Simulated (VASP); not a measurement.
# ReOs (P-6m2) in VASP: a series of runs

ReOs is run at these levels: PBEsol; tasks: single point.

Program: VASP 6.6.1. These are calculated values, not measurements. Logs are shortened: lines on timing, memory, paths and dates and some standing lists are left out, and cuts for length are marked.

### Step 1. The cell of the first run

The structure is hexagonal, space group P-6m2 (No. 187). Conventional cell: a = 2.734 Å, b = 2.734 Å, c = 4.346 Å, α = 90.00°, β = 90.00°, γ = 120.00°. Within 3.5 Å of Re (site symmetry -6m2) lie 6 Os at 2.69 Å and 6 Re at 2.73 Å. Within 3.5 Å of Os (site symmetry -6m2) lie 6 Re at 2.69 Å and 6 Os at 2.73 Å.

### Step 2. Single point, PBEsol

The input, INCAR:

```
SYSTEM = ReOs
  PREC = Accurate
  ENCUT = 520
  EDIFF = 1E-7
  ISMEAR = 1
  SIGMA = 0.05
  LREAL = .False.
  LASPH = .True.
  NELM = 60
  ALGO = Normal
  ISIF = 2
  LWAVE = .False.
  LCHARG = .False.
  GGA = PS
  NBANDS = 14
```

The input, KPOINTS:

```
regular mesh
0
Gamma
  12 12 7
  0 0 0
```

The input, POSCAR:

```
ReOs
1.0
    2.7341580641      0.0000000000      0.0000000000
   -1.3670790321      2.3678505134      0.0000000000
    0.0000000000      0.0000000000      4.3455991327
Re Os
1 1
Direct
    0.6666666667      0.3333333333      0.5000000000
    0.0000000000      0.0000000000      0.0000000000
```

Potentials or basis: VASP PAW PBE potentials, release 64 (Re, Os).

Launch:

```sh
cat potpaw_PBE.64/Re/POTCAR potpaw_PBE.64/Os/POTCAR > POTCAR
mpirun -np 1 vasp_std > vasp.out
```

OUTCAR:

```text
SYSTEM = ReOs
   PREC = Accurate
   ENCUT = 520
   EDIFF = 1E-7
   ISMEAR = 1
   LREAL = .False.
   LASPH = .True.
   NELM = 60
   ISIF = 2
   GGA = PS

 ion  position               nearest neighbor table
   1  0.667  0.333  0.500-   2 2.69   2 2.69   2 2.69   2 2.69   2 2.69   2 2.69
   2  0.000  0.000  0.000-   1 2.69   1 2.69   1 2.69   1 2.69   1 2.69   1 2.69

  LATTYP: Found a hexagonal cell.
 ALAT       =     2.7341580641
 C/A-ratio  =     1.5893737783

  Lattice vectors:

 A1 = (   2.7341580641,   0.0000000000,   0.0000000000)
 A2 = (  -1.3670790321,   2.3678505134,   0.0000000000)
 A3 = (   0.0000000000,   0.0000000000,   4.3455991327)

Analysis of symmetry for initial positions (statically):
=====================================================================
 Subroutine PRICEL returns:
 Original cell was already a primitive cell.

 Routine SETGRP: Setting up the symmetry group for a
 hexagonal supercell.

 Subroutine GETGRP returns: Found 12 space group operations
 (whereof 12 operations were pure point group operations)
 out of a pool of 24 trial point group operations.

The static configuration has the point symmetry D_3h.

Analysis of symmetry for dynamics (positions and initial velocities):
=====================================================================
 Subroutine PRICEL returns:
 Original cell was already a primitive cell.

 Routine SETGRP: Setting up the symmetry group for a
 hexagonal supercell.

 Subroutine GETGRP returns: Found 12 space group operations
 (whereof 12 operations were pure point group operations)
 out of a pool of 24 trial point group operations.

The dynamic configuration has the point symmetry D_3h.

 Subroutine INISYM returns: Found 12 space group operations
 (whereof 12 operations are pure point group operations),
 and found     1 'primitive' translations

----------------------------------------------------------------------------------------

                                     Primitive cell

  volume of cell :      28.1337

  direct lattice vectors                    reciprocal lattice vectors
     2.734158064  0.000000000  0.000000000     0.365743303  0.211161979  0.000000000
    -1.367079032  2.367850513  0.000000000     0.000000000  0.422323958  0.000000000
     0.000000000  0.000000000  4.345599133     0.000000000  0.000000000  0.230117866

  length of vectors
     2.734158064  2.734158213  4.345599133     0.422323981  0.422323958  0.230117866

  position of ions in fractional coordinates (direct lattice)
     0.666666667  0.333333333  0.500000000
[... 90 lines left out ...]
   NUPDOWN=      -1.0000    fix difference up-down
   EMIN   =  10.00;   EMAX   =-10.00  energy-range for DOS
   EFERMI =   0.00;   METHOD = LEGACY
   ISMEAR =     1;   SIGMA  =   0.05  broadening in eV -4-tet -1-fermi 0-gaus
   EFERMI_NEDOS =   21; number of points for ismear=-14 and -15
   IALGO  =     38    algorithm
   IMIX   =      4    mixing-type and parameters
     AMIX     =   0.40;   BMIX     =  1.00
     AMIX_MAG =   1.60;   BMIX_MAG =  1.00
  volume/ion in A,a.u.               =      14.07        94.93
  Fermi-wavevector in a.u.,A,eV,Ry     =   1.327484  2.508582 23.976385  1.762215
  Thomas-Fermi vector in A             =   2.456793
   LORBIT       =      0    0 simple, 1 ext, 2 COOP (PROOUT), +10 PAW based schemes
   GGA     = PS    functional components
   LHFCALC =     F    Hartree Fock is set to
   AEXX    =    0.0000 exact exchange contribution
   IVDW    =     0    specifies the selected vdW correction
   LEPSILON=     F    determine dielectric tensor
   LRPA    =     F    only Hartree local field effects (RPA)
 non-spin polarized calculation
 Methfessel and Paxton  Order N= 1 SIGMA  =   0.05
  energy-cutoff  :      520.00
  volume of cell :       28.13
 maximum number of plane-waves:       777
   NGX = 11   NGY = 11   NGZ = 17

 number of electron      15.0000000 magnetization

 Free energy of the ion-electron system (eV)
  ---------------------------------------------------
  ext. energy  EPLUGINS =         0.00000000
  ---------------------------------------------------
  free energy    TOTEN  =       -25.78670339 eV

  energy without entropy =      -25.78661278  energy(sigma->0) =      -25.78667319

 E-fermi :   8.7368     XC(G=0): -14.0952

 val. band max:        8.7358287305   @ k =   0.4167   0.0833   0.2857
 cond. band min:       8.7604557903   @ k =   0.2500  -0.0000   0.0000
 fundamental gap:      0.0246270598
 Fermi energy:         8.7367887489

 k-point     1 :       0.0000    0.0000    0.0000
  band No.  band energies     occupation
      1      -1.8312      2.00000
      2       1.3716      2.00000
      3       6.1642      2.00000
      4       6.1642      2.00000
      5       6.5644      2.00000
      6       7.4428      2.00000
      7       7.4428      2.00000
      8       7.9099      2.00000
      9       7.9099      2.00000
     10       9.1671     -0.00000
     11      11.4829      0.00000
     12      11.4829      0.00000
     13      18.6184      0.00000
     14      22.8568      0.00000
[... 377 lines left out ...]
      1       1.3853      2.00000
      2       2.6093      2.00000
      3       3.7704      2.00000
      4       4.9948      2.00000
      5       6.4134      2.00000
      6       6.4902      2.00000
      7       7.5072      2.00000
      8       9.5647     -0.00000
      9      10.2437      0.00000
     10      10.8261      0.00000
     11      12.2320      0.00000
     12      16.4912      0.00000
     13      19.2235      0.00000
     14      21.9612      0.00000

 [... further k-points ...]

------------------------ aborting loop because EDIFF is reached ----------------------------------------

  FORCE on cell =-STRESS in cart. coord.  units (eV):
  Direction    XX          YY          ZZ          XY          YZ          ZX
  --------------------------------------------------------------------------------------
  -------------------------------------------------------------------------------------
  Total        0.6221433      0.6221434      0.7110283     -0.0000000      0.0000000      0.0000000
  in kB       35.4301870     35.4301922     40.4920630     -0.0000000      0.0000000      0.0000000
  external PRESSURE =      37.1174808 kB  Pullay stress =       0.0000000 kB

 VOLUME and BASIS-vectors are now :
 -----------------------------------------------------------------------------
  energy-cutoff  :      520.00
  volume of cell :       28.13
      direct lattice vectors                 reciprocal lattice vectors
     2.734158064  0.000000000  0.000000000     0.365743303  0.211161979  0.000000000
    -1.367079032  2.367850513  0.000000000     0.000000000  0.422323958  0.000000000
     0.000000000  0.000000000  4.345599133     0.000000000  0.000000000  0.230117866

 POSITION                                       TOTAL-FORCE (eV/Angst)
 -----------------------------------------------------------------------------------
      1.36708      0.78928      2.17280         0.000000     -0.000000      0.000000
      0.00000      0.00000      0.00000        -0.000000      0.000000      0.000000
 -----------------------------------------------------------------------------------
    total drift:                               -0.000000     -0.000000      0.000000

  FREE ENERGIE OF THE ION-ELECTRON SYSTEM (eV)
  ---------------------------------------------------
  free  energy   TOTEN  =       -25.7867033884 eV

  energy  without entropy=      -25.7866127820  energy(sigma->0) =      -25.78667319
```

OSZICAR:

```text
N       E                     dE             d eps       ncg     rms          rms(c)
DAV:   1     0.510702772439E+02    0.51070E+02   -0.69535E+03  3388   0.117E+03
DAV:   2    -0.253401891762E+02   -0.76410E+02   -0.65934E+02  3258   0.315E+02
DAV:   3    -0.273278501044E+02   -0.19877E+01   -0.19490E+01  3292   0.475E+01
DAV:   4    -0.273398877672E+02   -0.12038E-01   -0.12014E-01  2916   0.319E+00
DAV:   5    -0.273400189439E+02   -0.13118E-03   -0.13117E-03  3144   0.312E-01    0.375E+01
DAV:   6    -0.262032338292E+02    0.11368E+01   -0.12934E+00  3756   0.122E+01    0.169E+01
DAV:   7    -0.262118309779E+02   -0.85971E-02   -0.22056E+00  4056   0.444E+01    0.597E+00
DAV:   8    -0.257914580473E+02    0.42037E+00   -0.12060E+00  4080   0.255E+01    0.646E-01
DAV:   9    -0.257870278462E+02    0.44302E-02   -0.41452E-02  2892   0.171E+00    0.335E-01
DAV:  10    -0.257867805724E+02    0.24727E-03   -0.64302E-04  3586   0.341E-01    0.172E-01
DAV:  11    -0.257867059090E+02    0.74663E-04   -0.28834E-04  3924   0.460E-01    0.490E-02
DAV:  12    -0.257867057449E+02    0.16406E-06   -0.23691E-05  3384   0.677E-02    0.103E-02
DAV:  13    -0.257867052224E+02    0.52255E-06   -0.18988E-06  3510   0.396E-02    0.733E-03
DAV:  14    -0.257867033967E+02    0.18257E-05   -0.37128E-07  2532   0.844E-03    0.168E-03
DAV:  15    -0.257867033884E+02    0.82882E-08   -0.42668E-08  1562   0.620E-03
   1 F= -.25786703E+02 E0= -.25786673E+02  d E =-.906064E-04
```

stdout:

```text
POSCAR found type information on POSCAR ReOs
 POSCAR found :  2 types and       2 ions
 scaLAPACK will be used
 -----------------------------------------------------------------------------
|                                                                             |
|                                                                             |
|     You enforced a specific xc type in the INCAR file but a different       |
|     I HOPE YOU KNOW WHAT YOU ARE DOING!                                     |
|                                                                             |
 -----------------------------------------------------------------------------

 LDA part: xc-table for (Slater+PW92), standard interpolation
 POSCAR, INCAR and KPOINTS ok, starting setup
 FFT: planning ... GRIDC
 FFT: planning ... GRID_SOFT
 FFT: planning ... GRID
 WAVECAR not read
 entering main loop
```

It took 52 s on 1 thread of Intel Xeon 8259CL, shared host; peak memory 0.16 GiB.

What came out:

- Free energy: -25.7867 eV
- Pressure: 3.7 GPa
- Band gap on the k mesh: zero (an odd number of electrons rules out a gap without spin polarisation)

Caveat: the cell stands under pressure; the PAW data sets were made with another functional, which shifts forces and pressure a little; spin-orbit coupling is left out, which moves the levels of the heavy elements.

(Continued in part 2 of 2.)
